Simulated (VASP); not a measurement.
**A single sheet of MnSb2S4: what the settings do to the level below the vacuum**

Aim: find which settings matter for a slab model of a single sheet of MnSb2S4, and what they cost.

Method: PBEsol, spin-polarised from a ferromagnetic start (one magnetic atom a cell); plane waves and PAW (S, Sb, Mn), in the first sound run; inputs show where later runs differ, in VASP 6.6.1.

### Step 1. Set-up

The cell holds 7 atoms: 4 S, 2 Sb and 1 Mn. Its edges and angles: a = 6.622 Å, b = 6.622 Å, c = 19.732 Å, α = 90.0°, β = 90.0°, γ = 33.6°. It derives from MnSb2S4. 1 sheet cut from a layered arrangement of the crystal. Vacuum lies along c.

### Step 2. The base run

The base run sets the number that all others are held against.

INCAR

```
SYSTEM = MnSb2S4
PREC = Normal
ENCUT = 350
EDIFF = 1E-06
NELM = 120
ISMEAR = 0
SIGMA = 0.05
LREAL = .FALSE.
ALGO = Normal
GGA = PS
NBANDS = 31
ISPIN = 2
MAGMOM = 0 0 0 0 0 0 4
LMAXMIX = 4
LORBIT = 11
LWAVE = .FALSE.
LCHARG = .FALSE.
KPAR = 4
IDIPOL = 3
LDIPOL = .TRUE.
DIPOL = 0.5 0.5 0.5
LVHAR = .TRUE.
LVACPOTAV = .TRUE.
NEDOS = 1500
```

POSCAR

```
MnSb2S4
1.0
    6.6217749490      0.0000000000      0.0000000000
    5.5144739990      3.6658532430      0.0000000000
    0.0000000000      0.0000000000     19.7322894801
S Sb Mn
4 2 1
Direct
    0.8304464640      0.8304464640      0.6199123270
    0.1213486480      0.1213486480      0.5283798240
    0.3870434910      0.3870434910      0.4716201760
    0.6779456760      0.6779456760      0.3800876730
    0.4615852900      0.4615852900      0.5893384280
    0.0468068500      0.0468068500      0.4106615720
    0.7541960700      0.7541960700      0.5000000000
```

KPOINTS

```
Automatic mesh
0
Gamma
7 7 1
0 0 0
```

The projector-augmented-wave data sets are S, Sb and Mn (PBE family, release 64).

Launch:

```
$ mpirun -np 4 vasp_std
```

What it wrote:

```text
[banner, memory and clock lines left out]
running    4 mpi-ranks, on    1 nodes
 distrk:  each k-point on    1 cores,    4 groups
 distr:  one band on    1 cores,    1 groups

 POSCAR found type information on POSCAR S SbMn
 POSCAR found :  3 types and       7 ions
|                                                                             |
|               ----> ADVICE to this user running VASP <----                  |
|                                                                             |
|     You enforced a specific xc type in the INCAR file but a different       |
|     [... a line on the potential file left out ...]
|     I HOPE YOU KNOW WHAT YOU ARE DOING!                                     |
|                                                                             |

 LDA part: xc-table for (Slater+PW92), standard interpolation
 POSCAR, INCAR and KPOINTS ok, starting setup
 FFT: planning ... GRIDC
 FFT: planning ... GRID_SOFT
 FFT: planning ... GRID
 WAVECAR not read
 entering main loop
       N       E                     dE             d eps       ncg     rms          rms(c)
DAV:   1     0.273658188229E+03    0.27366E+03   -0.10637E+04  1984   0.711E+02
DAV:   2     0.635865184476E+01   -0.26730E+03   -0.25363E+03  2670   0.199E+02
DAV:   3    -0.377277251720E+02   -0.44086E+02   -0.42727E+02  2545   0.807E+01
DAV:   4    -0.404779432215E+02   -0.27502E+01   -0.27123E+01  2875   0.316E+01
DAV:   5    -0.405474545390E+02   -0.69511E-01   -0.69374E-01  2779   0.379E+00    0.168E+01
DAV:   6    -0.412200830803E+02   -0.67263E+00   -0.32429E+01  2928   0.550E+01    0.326E+01
DAV:   7    -0.380176760306E+02    0.32024E+01   -0.27662E+01  2865   0.652E+01    0.110E+01
DAV:   8    -0.383547426935E+02   -0.33707E+00   -0.16937E+00  2718   0.702E+00    0.572E+00
DAV:   9    -0.381671696993E+02    0.18757E+00   -0.35480E-01  2987   0.850E+00    0.281E+00
DAV:  10    -0.381250785652E+02    0.42091E-01   -0.27093E-01  3023   0.737E+00    0.226E+00
DAV:  11    -0.380878261245E+02    0.37252E-01   -0.11741E-01  2943   0.359E+00    0.187E+00
DAV:  12    -0.380899116964E+02   -0.20856E-02   -0.38015E-02  2834   0.256E+00    0.110E+00
DAV:  13    -0.381228982823E+02   -0.32987E-01   -0.26832E-02  3053   0.229E+00    0.575E-01
DAV:  14    -0.381836368339E+02   -0.60739E-01   -0.26018E-02  2852   0.184E+00    0.244E-01
DAV:  15    -0.382544472161E+02   -0.70810E-01   -0.27433E-02  2944   0.160E+00    0.300E-01
DAV:  16    -0.382816041169E+02   -0.27157E-01   -0.43503E-03  2643   0.253E-01    0.282E-01
DAV:  17    -0.382928469091E+02   -0.11243E-01   -0.16744E-03  3041   0.526E-01    0.155E-01
DAV:  18    -0.382981486359E+02   -0.53017E-02   -0.76300E-04  3129   0.221E-01    0.109E-01
DAV:  19    -0.382989503131E+02   -0.80168E-03   -0.85907E-05  3051   0.119E-01    0.859E-02
DAV:  20    -0.382991769925E+02   -0.22668E-03   -0.69264E-05  2941   0.143E-01    0.509E-02
DAV:  21    -0.382992858878E+02   -0.10890E-03   -0.15319E-04  2929   0.199E-01    0.709E-03
DAV:  22    -0.382993044503E+02   -0.18562E-04   -0.40633E-05  3138   0.438E-02    0.134E-02
DAV:  23    -0.382993184438E+02   -0.13994E-04   -0.66110E-06  2516   0.411E-02    0.374E-03
DAV:  24    -0.382993552815E+02   -0.36838E-04   -0.60423E-06  2489   0.226E-02    0.365E-03
DAV:  25    -0.382993876098E+02   -0.32328E-04   -0.21728E-06  2123   0.929E-03    0.305E-03
DAV:  26    -0.382994042857E+02   -0.16676E-04   -0.99088E-07  2033   0.752E-03    0.148E-03
DAV:  27    -0.382994185770E+02   -0.14291E-04   -0.71427E-07  2007   0.592E-03    0.995E-04
DAV:  28    -0.382994254319E+02   -0.68550E-05   -0.27874E-07  1994   0.364E-03    0.599E-04
DAV:  29    -0.382994294021E+02   -0.39702E-05   -0.19891E-07  1855   0.296E-03    0.583E-04
DAV:  30    -0.382994313904E+02   -0.19883E-05   -0.84973E-08  1768   0.188E-03    0.555E-04
DAV:  31    -0.382994323912E+02   -0.10008E-05   -0.42764E-08  1747   0.134E-03    0.206E-04
DAV:  32    -0.382994327622E+02   -0.37094E-06   -0.19282E-08  1545   0.746E-04
|                                                                             |
|           W    W    AA    RRRRR   N    N  II  N    N   GGGG   !!!           |
|           W    W   A  A   R    R  NN   N  II  NN   N  G    G  !!!           |
|           W    W  A    A  R    R  N N  N  II  N N  N  G       !!!           |
|           W WW W  AAAAAA  RRRRR   N  N N  II  N  N N  G  GGG   !            |
|           WW  WW  A    A  R   R   N   NN  II  N   NN  G    G                |
|           W    W  A    A  R    R  N    N  II  N    N   GGGG   !!!           |
|                                                                             |
|     Did not find any points to average over, which means that no vacuum     |
|     field-free region was found. Please increase the size of  your cell     |
|     in the dimension of the dipole correction to obtain accurate            |
|     workfunction values.                                                    |
|                                                                             |

   1 F= -.38299433E+02 E0= -.38299433E+02  d E =-.105626E-10  mag=     5.0000
```

Elapsed: 2.5 min, on 4 MPI ranks of AMD EPYC 7R43, shared host; peak memory 1.9 GiB; 10 min of CPU time.

Lines that name or quote the potential files are left out of all logs, and their timing lines are given in words.

Parts of OUTCAR (step 2):

```text
ion  position               nearest neighbor table
   1  0.830  0.830  0.620-   7 2.56   5 2.61   5 2.61
   2  0.121  0.121  0.528-   6 2.51   7 2.61   7 2.61   5 3.04   5 3.04
   3  0.387  0.387  0.472-   5 2.51   7 2.61   7 2.61   6 3.04   6 3.04
   4  0.678  0.678  0.380-   7 2.56   6 2.61   6 2.61
   5  0.462  0.462  0.589-   3 2.51   1 2.61   1 2.61   2 3.04   2 3.04
   6  0.047  0.047  0.411-   2 2.51   4 2.61   4 2.61   3 3.04   3 3.04
   7  0.754  0.754  0.500-   1 2.56   4 2.56   3 2.61   3 2.61   2 2.61   2 2.61

  LATTYP: Found a base centered orthorhombic cell.
 ALAT       =     3.8294379996
 B/A-ratio  =     3.3106205143
 C/A-ratio  =     5.1527899086

 Subroutine GETGRP returns: Found  4 space group operations
 (whereof  2 operations were pure point group operations)

The static configuration has the point symmetry C_1h.
 The point group associated with its full space group is C_2h.

 Found     16 irreducible k-points:

   k-points           NKPTS =     16   k-points in BZ     NKDIM =     16   number of bands    NBANDS=     31

   dimension x,y,z NGX =    30 NGY =   30 NGZ =   90
   dimension x,y,z NGXF=    60 NGYF=   60 NGZF=  180

   ENCUT  =  350.0 eV  25.72 Ry    5.07 a.u.  10.10 10.10 30.10*2*pi/ulx,y,z

   NELECT =      41.0000    total number of electrons

 k-points in reciprocal lattice and weights: Automatic mesh
   0.00000000  0.00000000  0.00000000       0.020
   0.14285714 -0.00000000  0.00000000       0.082
   0.28571429 -0.00000000  0.00000000       0.082
   0.42857143 -0.00000000  0.00000000       0.082
   0.14285714  0.14285714  0.00000000       0.041
   0.28571429  0.14285714  0.00000000       0.082
   0.42857143  0.14285714  0.00000000       0.082
  -0.42857143  0.14285714  0.00000000       0.082
  -0.28571429  0.14285714  0.00000000       0.082
[...]
0.42857143  0.42857143  0.00000000       0.041
  -0.42857143  0.42857143  0.00000000       0.041

 dipolmoment           0.000000      0.000000      0.000000 electrons x Angstroem

 average (electrostatic) potential at core
       1 -92.7664       2 -92.9777       3 -92.9777       4 -92.7664       5 -94.6267
       6 -94.6267       7 -50.8035

 E-fermi :  -1.0667

 spin component 1
 k-point     1 :       0.0000    0.0000    0.0000
  band No.  band energies     occupation
    ...
     19      -3.2609      1.00000
     20      -2.8147      1.00000
     21      -2.1951      1.00000
     22      -2.0166      1.00000
     23      -1.9706      1.00000
     24      -0.2999      0.00000
     25       0.1121      0.00000
     26       0.2799      0.00000
     27       1.1135      0.00000
     28       1.7548      0.00000
    ...

 k-point     2 :       0.1429   -0.0000    0.0000
  band No.  band energies     occupation
    ...
     19      -3.2064      1.00000
     20      -2.6076      1.00000
     21      -2.2929      1.00000
     22      -1.8278      1.00000
     23      -1.4918      1.00000
     24       0.0195      0.00000
     25       0.6953      0.00000
     26       0.7556      0.00000
     27       0.9230      0.00000
     28       1.3832      0.00000
    ...

 k-point     3 :       0.2857   -0.0000    0.0000
  band No.  band energies     occupation
    ...
     19      -3.1313      1.00000
     20      -2.8695      1.00000
     21      -2.7038      1.00000
     22      -1.6798      1.00000
     23      -1.3961      1.00000
     24       0.0619      0.00000
     25       0.8427      0.00000
     26       0.8811      0.00000
     27       1.0717      0.00000
     28       1.6550      0.00000
    ...

 k-point     4 :       0.4286   -0.0000    0.0000
  band No.  band energies     occupation
    ...
     19      -3.5246      1.00000
     20      -3.2005      1.00000
     21      -3.0654      1.00000
     22      -1.9860      1.00000
     23      -1.3250      1.00000
     24       0.3120      0.00000
     25       0.7707      0.00000
     26       0.9979      0.00000
     27       1.1280      0.00000
     28       1.6404      0.00000
    ...

 k-point     5 :       0.1429    0.1429    0.0000
  band No.  band energies     occupation
    ...
     19      -3.1323      1.00000
     20      -2.6022      1.00000
     21      -2.3491      1.00000
     22      -1.9264      1.00000
     23      -1.7663      1.00000
     24      -0.3518      0.00000
     25      -0.0071      0.00000
     26       0.4802      0.00000
     27       1.1323      0.00000
     28       1.6070      0.00000
    ...

 k-point     6 :       0.2857    0.1429    0.0000
  band No.  band energies     occupation
    ...
     19      -3.2651      1.00000
     20      -2.7144      1.00000
     21      -2.3764      1.00000
     22      -1.9286      1.00000
     23      -1.2819      1.00000
     24      -0.0993      0.00000
     25       0.6430      0.00000
     26       0.7850      0.00000
     27       1.0453      0.00000
     28       1.2370      0.00000
    ...

  Total       -3.4785221     -3.3537068     -3.0875845     -0.0414867     -0.2227278     -0.7373672
  in kB      -11.6353213    -11.2178263    -10.3276728     -0.1387689     -0.7450030     -2.4664223
  external PRESSURE =     -11.0602735 kB  Pullay stress =       0.0000000 kB

  energy-cutoff  :      350.00
  volume of cell :      478.99
      direct lattice vectors                 reciprocal lattice vectors
     6.621774949  0.000000000  0.000000000     0.151016911 -0.227171896  0.000000000
     5.514473999  3.665853243  0.000000000     0.000000000  0.272787789  0.000000000
     0.000000000  0.000000000 19.732289480     0.000000000  0.000000000  0.050678356

 POSITION                                       TOTAL-FORCE (eV/Angst)
 -----------------------------------------------------------------------------------
     10.07851      3.04429     12.23229         0.211530      0.063894     -0.395261
      1.47272      0.44485     10.42614        -0.134518     -0.040632     -0.347202
      4.69726      1.41884      9.30615         0.134518      0.040632      0.347202
      8.22772      2.48525      7.50000        -0.211530     -0.063894      0.395261
      5.60191      1.69210     11.62900        -0.451791     -0.136467     -0.219002
      0.56806      0.17159      8.10329         0.451791      0.136467      0.219002
      9.15311      2.76477      9.86614        -0.000000      0.000000      0.000000
 -----------------------------------------------------------------------------------
    total drift:                                0.000032      0.000010      0.000021

  FREE ENERGIE OF THE ION-ELECTRON SYSTEM (eV)
  ---------------------------------------------------
  free  energy   TOTEN  =       -38.2994327622 eV

  energy  without entropy=      -38.2994327621  energy(sigma->0) =      -38.29943276

 vacuum level on the upper side and lower side of the slab         3.412         3.412

 total charge
# of ion       s       p       d       tot
------------------------------------------
    1        1.353   2.299   0.000   3.652
    2        1.349   2.317   0.000   3.666
    3        1.349   2.317   0.000   3.666
    4        1.353   2.299   0.000   3.652
    5        1.279   0.938   0.063   2.281
    6        1.279   0.938   0.063   2.281
    7        0.230   0.228   4.894   5.352
--------------------------------------------------
tot          8.193  11.337   5.021  24.551

 magnetization (x)
# of ion       s       p       d       tot
------------------------------------------
    1        0.004   0.028   0.000   0.032
    2        0.011   0.028   0.000   0.039
    3        0.011   0.028   0.000   0.039
    4        0.004   0.028   0.000   0.032
    5        0.002   0.034   0.003   0.038
    6        0.002   0.034   0.003   0.038
    7        0.034   0.028   4.169   4.231
--------------------------------------------------
tot          0.068   0.207   4.174   4.449

[... 6 further parts left out ...]
```

The cell holds one magnetic atom, so no antiferromagnetic order fits into it. The gap is read on the k-mesh alone, so it is an upper bound where the band edges lie off the mesh. LASPH is off, so gradient terms of the non-spherical density inside the spheres are left out; for open d or f shells this can shift gaps and moments. The PAW data sets were made with PBE, which is usual practice but a small mismatch for other functionals. The data set Mn keeps the semicore shell frozen, which is cheaper and a little less accurate.

This step gave:

| Quantity | Value |
| --- | --- |
| electronic cycles | 32 |
| electrons | 41 |
| free energy (TOTEN) | -38.30 eV |
| Fermi energy | -1.067 eV |
| moment of the cell, from the last line of the log | 5 μB |
| labelled metallic, from the levels on this mesh | no |
| dipole moment | 0, 0, 0 e·Å |
| vacuum levels | 3.412, 3.412 eV |
| ionisation potentials of the upper and lower face | 4.694, 4.694 eV |
| electron affinities of the upper and lower face | 3.904, 3.904 eV |
| highest filled level below the vacuum | 4.694 eV |
| gap on the k-mesh | 0.7896 eV |
| least direct gap on the k-mesh | 0.8249 eV |

Spin moment in the PAW sphere by atom:

```csv
atom,spin moment in the PAW sphere (μB)
S1,0.03
S2,0.04
S3,0.04
S4,0.03
Sb5,0.04
Sb6,0.04
Mn7,4.23
```

Zero at the Fermi level. Table of planar average of the electrostatic potential by height:

```csv
height (Å),planar average of the electrostatic potential (eV)
0.0,4.48
0.5,4.48
1.0,4.48
1.5,4.48
2.0,4.48
2.5,4.48
3.0,4.48
3.5,4.48
4.0,4.48
4.5,4.48
5.0,4.47
5.5,4.42
6.0,4.22
6.5,3.30
7.0,-0.813
7.5,-8.05
8.0,-9.46
8.5,-5.99
9.0,-5.47
9.5,-6.77
10.0,-6.39
10.5,-6.43
11.0,-5.20
11.5,-7.76
12.0,-9.85
12.5,-4.19
13.0,2.12
13.5,3.95
14.0,4.36
14.5,4.45
15.0,4.47
15.5,4.48
16.0,4.48
16.5,4.48
17.0,4.48
17.5,4.48
18.0,4.48
18.5,4.48
19.0,4.48
19.5,4.48
```

Density of states in the PAW spheres, an atom over height of the layer and energy from the Fermi level.

Values in states/eV, 22 rows by 7 columns, each cell a mean:
```
0.00 0.01 0.00 0.01 0.00 0.01 0.00
0.01 0.00 0.01 0.05 0.01 0.00 0.01
0.18 0.04 0.18 0.81 0.18 0.04 0.18
0.14 0.05 0.18 0.78 0.18 0.05 0.14
0.27 0.12 0.18 0.33 0.18 0.12 0.27
0.32 0.17 0.24 0.45 0.24 0.17 0.32
0.67 0.26 0.54 0.89 0.54 0.26 0.67
0.77 0.18 0.62 2.56 0.62 0.18 0.77
0.61 0.16 0.48 2.30 0.48 0.16 0.61
0.48 0.22 0.37 1.22 0.37 0.22 0.48
0.62 0.31 0.60 1.17 0.60 0.31 0.62
0.46 0.28 0.55 1.12 0.55 0.28 0.46
0.45 0.34 0.55 0.76 0.55 0.34 0.45
0.41 0.32 0.47 0.48 0.47 0.32 0.41
0.22 0.21 0.39 0.24 0.39 0.21 0.22
0.14 0.14 0.28 0.15 0.28 0.14 0.14
0.12 0.14 0.23 0.13 0.23 0.14 0.12
0.01 0.01 0.02 0.01 0.02 0.01 0.01
0.00 0.00 0.00 0.00 0.00 0.00 0.00
0.00 0.00 0.00 0.00 0.00 0.00 0.00
0.00 0.00 0.00 0.00 0.00 0.00 0.00
0.00 0.00 0.00 0.00 0.00 0.00 0.00
```
Columns: height of the layer (Å) from 7.5 to 12.2 (not evenly spaced); rows upwards: energy from the Fermi level (eV) from -7.9 to 0.5.

Force by atom:

```csv
atom,x (eV/Å),y (eV/Å),z (eV/Å),size
S1,0.212,0.064,-0.395,0.453
S2,-0.135,-0.041,-0.347,0.375
S3,0.135,0.041,0.347,0.375
S4,-0.212,-0.064,0.395,0.453
Sb5,-0.452,-0.136,-0.219,0.520
Sb6,0.452,0.136,0.219,0.520
Mn7,0.000,0.000,0.000,0.000
```

The highest filled level lies 4.69 eV below the vacuum at the upper face.

Only the dipole across the slab is computed (IDIPOL = 3); zeros along the plane are no results.

The map of layer states is cut here 0.5 eV above the Fermi level, so it leaves out the states above that.

(Part 1 of 5 ends here.)

[Lines on the potential files, build, host, timing and source positions are cut from VASP's logs without a mark.]

[Logs are printed without paths, hosts, clocks, repeated set-up lines and the standing remarks that a program may print on its own settings, such as how far it seeks lower states.]

[Hosts, paths, dates, database ids (printed as entryN), source tags and the programs' standing remarks are cut or masked in the printed files.]

[In band tables of VASP the shares of atoms and orbitals are scaled to a sum of 1 inside the atoms' spheres.]

[Runs that stopped without an error message from VASP are left out.]
